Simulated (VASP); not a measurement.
# SbPd3 (Fm-3m) in VASP: vibrations by perturbation theory with PBEsol

Aim: the vibrations by perturbation theory of SbPd3 with PBEsol.

Program: VASP 6.6.1. These are calculated values, not measurements. Logs are shortened: lines on timing, memory, paths and dates and some standing lists are left out, and cuts for length are marked.

## Step 1: The cell of the first run

The structure is cubic, space group Fm-3m (No. 225). The conventional cell has a = 6.341 Å, b = 6.341 Å, c = 6.341 Å, α = 90.00°, β = 90.00°, γ = 90.00°. Within 3.6 Å of Sb (site symmetry m-3m) lie 14 Pd at 2.75 to 3.17 Å. Within 3.6 Å of Pd (site symmetry -43m) lie 4 Sb at 2.75 Å and 10 Pd at 2.75 to 3.17 Å. Pd (site symmetry m-3m) has 8 Pd at 2.75 Å and 6 Sb at 3.17 Å within 3.6 Å.

## Step 2: Vibrations by perturbation theory, PBEsol

INCAR

```
SYSTEM = SbPd3
PREC     = Accurate       ! precision mode
ENCUT    = 520            ! plane-wave cutoff, eV
EDIFF    = 1E-8           ! SCF threshold, eV
ISMEAR   = -1             ! smearing method
SIGMA    = 0.15           ! smearing width, eV
LREAL    = .FALSE.        ! projectors in reciprocal space
LASPH    = .TRUE.         ! aspherical terms in the spheres
NELM     = 80             ! most SCF steps
ALGO     = Normal         ! electronic algorithm
ISIF     = 2              ! what is computed and relaxed
LWAVE    = .FALSE.        ! write WAVECAR
LCHARG   = .FALSE.        ! write CHGCAR
GGA      = PS             ! functional
NBANDS   = 26             ! bands
IBRION   = 8              ! ionic algorithm
NSW      = 1              ! ionic steps
```

KPOINTS

```
regular mesh
0
G
  5 5 5
  0 0 0
```

POSCAR

```
SbPd3
1.0
    0.0000000000      3.1706355760      3.1706355760
    3.1706355760      0.0000000000      3.1706355760
    3.1706355760      3.1706355760      0.0000000000
Sb Pd
1 3
Direct
    0.5000000000      0.5000000000      0.5000000000
    0.7500000000      0.7500000000      0.7500000000
    0.2500000000      0.2500000000      0.2500000000
    0.0000000000      0.0000000000      0.0000000000
```

Potentials or basis: VASP PAW PBE potentials, release 64 (Sb, Pd).

Launch:

```console
$ cat potpaw_PBE.64/Sb/POTCAR potpaw_PBE.64/Pd/POTCAR > POTCAR
$ mpirun -np 1 vasp_std > vasp.out
```

OUTCAR:

```text
SYSTEM = SbPd3
   PREC = Accurate
   ENCUT = 520
   EDIFF = 1E-8
   ISMEAR = -1
   LREAL = .FALSE.
   LASPH = .TRUE.
   NELM = 80
   ISIF = 2
   GGA = PS
   IBRION = 8
   NSW = 1

 ion  position               nearest neighbor table
   1  0.500  0.500  0.500-   3 2.75   3 2.75   3 2.75   2 2.75   2 2.75   2 2.75   3 2.75   2 2.75
                             4 3.17   4 3.17   4 3.17   4 3.17   4 3.17   4 3.17
   2  0.750  0.750  0.750-   1 2.75   1 2.75   1 2.75   4 2.75   4 2.75   4 2.75   4 2.75   1 2.75
                             3 3.17   3 3.17   3 3.17   3 3.17   3 3.17   3 3.17
   3  0.250  0.250  0.250-   4 2.75   4 2.75   4 2.75   1 2.75   1 2.75   1 2.75   4 2.75   1 2.75
                             2 3.17   2 3.17   2 3.17   2 3.17   2 3.17   2 3.17
   4  0.000  0.000  0.000-   2 2.75   2 2.75   2 2.75   3 2.75   3 2.75   3 2.75   3 2.75   2 2.75
                             1 3.17   1 3.17   1 3.17   1 3.17   1 3.17   1 3.17

  LATTYP: Found a face centered cubic cell.
 ALAT       =     6.3412711520

  Lattice vectors:

 A1 = (   0.0000000000,   3.1706355760,   3.1706355760)
 A2 = (   3.1706355760,   0.0000000000,   3.1706355760)
 A3 = (   3.1706355760,   3.1706355760,   0.0000000000)

Analysis of symmetry for initial positions (statically):
=====================================================================
 Subroutine PRICEL returns:
 Original cell was already a primitive cell.

 Routine SETGRP: Setting up the symmetry group for a
 face centered cubic supercell.

 Subroutine GETGRP returns: Found 48 space group operations
 (whereof 48 operations were pure point group operations)
 out of a pool of 48 trial point group operations.

The static configuration has the point symmetry O_h .

Analysis of symmetry for dynamics (positions and initial velocities):
=====================================================================
 Subroutine PRICEL returns:
 Original cell was already a primitive cell.

 Routine SETGRP: Setting up the symmetry group for a
 face centered cubic supercell.

 Subroutine GETGRP returns: Found 48 space group operations
 (whereof 48 operations were pure point group operations)
 out of a pool of 48 trial point group operations.

The dynamic configuration has the point symmetry O_h .

 Subroutine INISYM returns: Found 48 space group operations
 (whereof 48 operations are pure point group operations),
 and found     1 'primitive' translations

----------------------------------------------------------------------------------------

                                     Primitive cell

  volume of cell :      63.7484

  direct lattice vectors                    reciprocal lattice vectors
     0.000000000  3.170635576  3.170635576    -0.157697089  0.157697089  0.157697089
     3.170635576  0.000000000  3.170635576     0.157697089 -0.157697089  0.157697089
     3.170635576  3.170635576  0.000000000     0.157697089  0.157697089 -0.157697089

  length of vectors
     4.483955833  4.483955833  4.483955833     0.273139370  0.273139370  0.273139370

  position of ions in fractional coordinates (direct lattice)
     0.500000000  0.500000000  0.500000000
     0.750000000  0.750000000  0.750000000
     0.250000000  0.250000000  0.250000000
     0.000000000  0.000000000  0.000000000

  ion indices of the primitive-cell ions
   primitive index   ion index
                 1           1
                 2           2
[... 105 lines left out ...]
  free energy    TOTEN  =       -24.09660424 eV

  energy without entropy =      -23.95779651  energy(sigma->0) =      -24.02720038

 E-fermi :  10.9897     XC(G=0): -12.8745

 val. band max:       10.8177107353   @ k =   0.4000   0.2000   0.0000
 cond. band min:      11.0246256436   @ k =   0.0000   0.0000   0.0000
 fundamental gap:      0.2069149083
 Fermi energy:        10.9896698903

 k-point     1 :       0.0000    0.0000    0.0000
  band No.  band energies     occupation
      1      -0.8430      2.00000
      2       5.5795      2.00000
      3       5.5795      2.00000
      4       5.5795      2.00000
      5       6.0552      2.00000
      6       6.0552      2.00000
[... 279 lines left out ...]
     25      20.4905      0.00000
     26      22.6903      0.00000

------------------------ aborting loop because EDIFF is reached ----------------------------------------

  FORCE on cell =-STRESS in cart. coord.  units (eV):
  Direction    XX          YY          ZZ          XY          YZ          ZX
  --------------------------------------------------------------------------------------
  -------------------------------------------------------------------------------------
  Total       -0.1738329     -0.1738329     -0.1738329     -0.0000000      0.0000000      0.0000000
  in kB       -4.3689150     -4.3689150     -4.3689150     -0.0000000      0.0000000      0.0000000
  external PRESSURE =      -4.3689150 kB  Pullay stress =       0.0000000 kB

 VOLUME and BASIS-vectors are now :
 -----------------------------------------------------------------------------
  energy-cutoff  :      520.00
  volume of cell :       63.75
      direct lattice vectors                 reciprocal lattice vectors
     0.000000000  3.170635576  3.170635576    -0.157697089  0.157697089  0.157697089
     3.170635576  0.000000000  3.170635576     0.157697089 -0.157697089  0.157697089
     3.170635576  3.170635576  0.000000000     0.157697089  0.157697089 -0.157697089

 POSITION                                       TOTAL-FORCE (eV/Angst)
 -----------------------------------------------------------------------------------
      3.17064      3.17064      3.17064        -0.000000      0.000000     -0.000000
      4.75595      4.75595      4.75595         0.000000     -0.000000      0.000000
      1.58532      1.58532      1.58532        -0.000000      0.000000     -0.000000
      0.00000      0.00000      0.00000        -0.000000      0.000000     -0.000000
 -----------------------------------------------------------------------------------
    total drift:                                0.000000      0.000000      0.000000

  FREE ENERGIE OF THE ION-ELECTRON SYSTEM (eV)
  ---------------------------------------------------
  free  energy   TOTEN  =       -24.0966042447 eV

  energy  without entropy=      -23.9577965112  energy(sigma->0) =      -24.02720038

[... ionic steps 2 to 12 ...]

--------------------------------------- Ionic step       13  -------------------------------------------

 Free energy of the ion-electron system (eV)
  ---------------------------------------------------
  ---------------------------------------------------
  free energy    TOTEN  =        -0.26109601 eV

  energy without entropy =       -0.26109600

------------------------ aborting loop because EDIFF is reached ----------------------------------------

 INTERNAL STRAIN TENSOR  FOR ION    4  DIRECTION 1   (eV/Angst):
 -----------------------------------------------------------------------------
    -0.05520 -0.00000  0.00000
     0.00000  0.02637  0.00000
     0.00000  0.00000  0.02637

 INTERNAL STRAIN TENSOR FOR ION    4 for displacements in x,y,z  (eV/Angst):
          X           Y           Z          XY          YZ          ZX
  --------------------------------------------------------------------------------
  x     0.00000     0.00000     0.00000     0.00000     0.00000     0.00000
  y     0.00000     0.00000     0.00000     0.00000     0.00000     0.00000
  z     0.00000     0.00000     0.00000     0.00000     0.00000     0.00000

 SECOND DERIVATIVES (NOT SYMMETRIZED)
 ------------------------------------
               1X          1Y          1Z          2X          2Y          2Z          3X          3Y          3Z          4X          4Y          4Z
  1X    -6.349475    0.000000    0.000000    2.817179    0.000000    0.000000    2.817179    0.000000    0.000000    0.715118    0.000000    0.000000
  1Y     0.000000   -6.349475    0.000000    0.000000    2.817179    0.000000    0.000000    2.817179    0.000000    0.000000    0.715118    0.000000
  1Z     0.000000    0.000000   -6.349475    0.000000    0.000000    2.817179    0.000000    0.000000    2.817179    0.000000    0.000000    0.715118
  2X     2.814227    0.000000    0.000000   -6.993481    0.000000    0.000000    0.507385    0.000000    0.000000    3.671869    0.000000    0.000000
  2Y     0.000000    2.814227    0.000000    0.000000   -6.993481    0.000000    0.000000    0.507385   -0.000000    0.000000    3.671869    0.000000
  2Z     0.000000    0.000000    2.814227    0.000000    0.000000   -6.993481    0.000000   -0.000000    0.507385    0.000000    0.000000    3.671869
  3X     2.814227    0.000000    0.000000    0.507385    0.000000    0.000000   -6.993481    0.000000    0.000000    3.671869    0.000000    0.000000
  3Y     0.000000    2.814227    0.000000    0.000000    0.507385   -0.000000    0.000000   -6.993481    0.000000    0.000000    3.671869    0.000000
  3Z     0.000000    0.000000    2.814227    0.000000   -0.000000    0.507385    0.000000    0.000000   -6.993481    0.000000    0.000000    3.671869
  4X     0.713253    0.000000    0.000000    3.667766    0.000000    0.000000    3.667766    0.000000    0.000000   -8.048785    0.000000    0.000000
  4Y     0.000000    0.713253    0.000000    0.000000    3.667766    0.000000    0.000000    3.667766    0.000000    0.000000   -8.048785    0.000000
  4Z     0.000000    0.000000    0.713253    0.000000    0.000000    3.667766    0.000000    0.000000    3.667766    0.000000    0.000000   -8.048785

 Eigenvectors and eigenvalues of the dynamical matrix
 ----------------------------------------------------

   1 f  =    5.480472 THz    34.434824 2PiTHz  182.808881 cm-1    22.665402 meV
             X         Y         Z           dx          dy          dz
      3.170636  3.170636  3.170636     0.214980   -0.179280   -0.000000
      4.755953  4.755953  4.755953    -0.372775    0.310872   -0.000000
      1.585318  1.585318  1.585318    -0.372775    0.310872    0.000000
      0.000000  0.000000  0.000000     0.515435   -0.429841   -0.000000
[... 71 lines left out ...]
  12 f/i=    0.001670 THz     0.010490 2PiTHz    0.055692 cm-1     0.006905 meV
             X         Y         Z           dx          dy          dz
      3.170636  3.170636  3.170636    -0.210297   -0.481197   -0.000000
      4.755953  4.755953  4.755953    -0.196719   -0.450130    0.000000
      1.585318  1.585318  1.585318    -0.196719   -0.450130    0.000000
      0.000000  0.000000  0.000000    -0.196833   -0.450389   -0.000000

--------------------------------------------------------------------------------------------------------

 ELASTIC MODULI CONTR FROM IONIC RELAXATION (kBar)
 Direction    XX          YY          ZZ          XY          YZ          ZX
 --------------------------------------------------------------------------------
 XX          -0.0000     -0.0000     -0.0000      0.0000      0.0000     -0.0000
 YY          -0.0000     -0.0000     -0.0000      0.0000      0.0000      0.0000
 ZZ          -0.0000     -0.0000     -0.0000      0.0000      0.0000     -0.0000
 XY           0.0000      0.0000      0.0000    -91.5507      0.0000      0.0000
 YZ           0.0000      0.0000      0.0000      0.0000    -91.5507      0.0000
 ZX          -0.0000      0.0000     -0.0000      0.0000      0.0000    -91.5507
 --------------------------------------------------------------------------------
```

Wall time 5.6 min (1 thread of Oxide Virtual Turin-like, shared host); peak memory 0.26 GiB.

What came out:

- Highest phonon frequency at Γ: 183 cm⁻¹

Phonon frequencies in cm⁻¹ (negative: imaginary):
```csv
q point,frequencies
"(0.000, 0.000, 0.000)",0 0 0 134 134 134 138 138 138 183 183 183
```

Caveat: the PAW data sets were made with another functional, which shifts forces and pressure a little; spin-orbit coupling is left out, which moves the levels of the heavy elements.
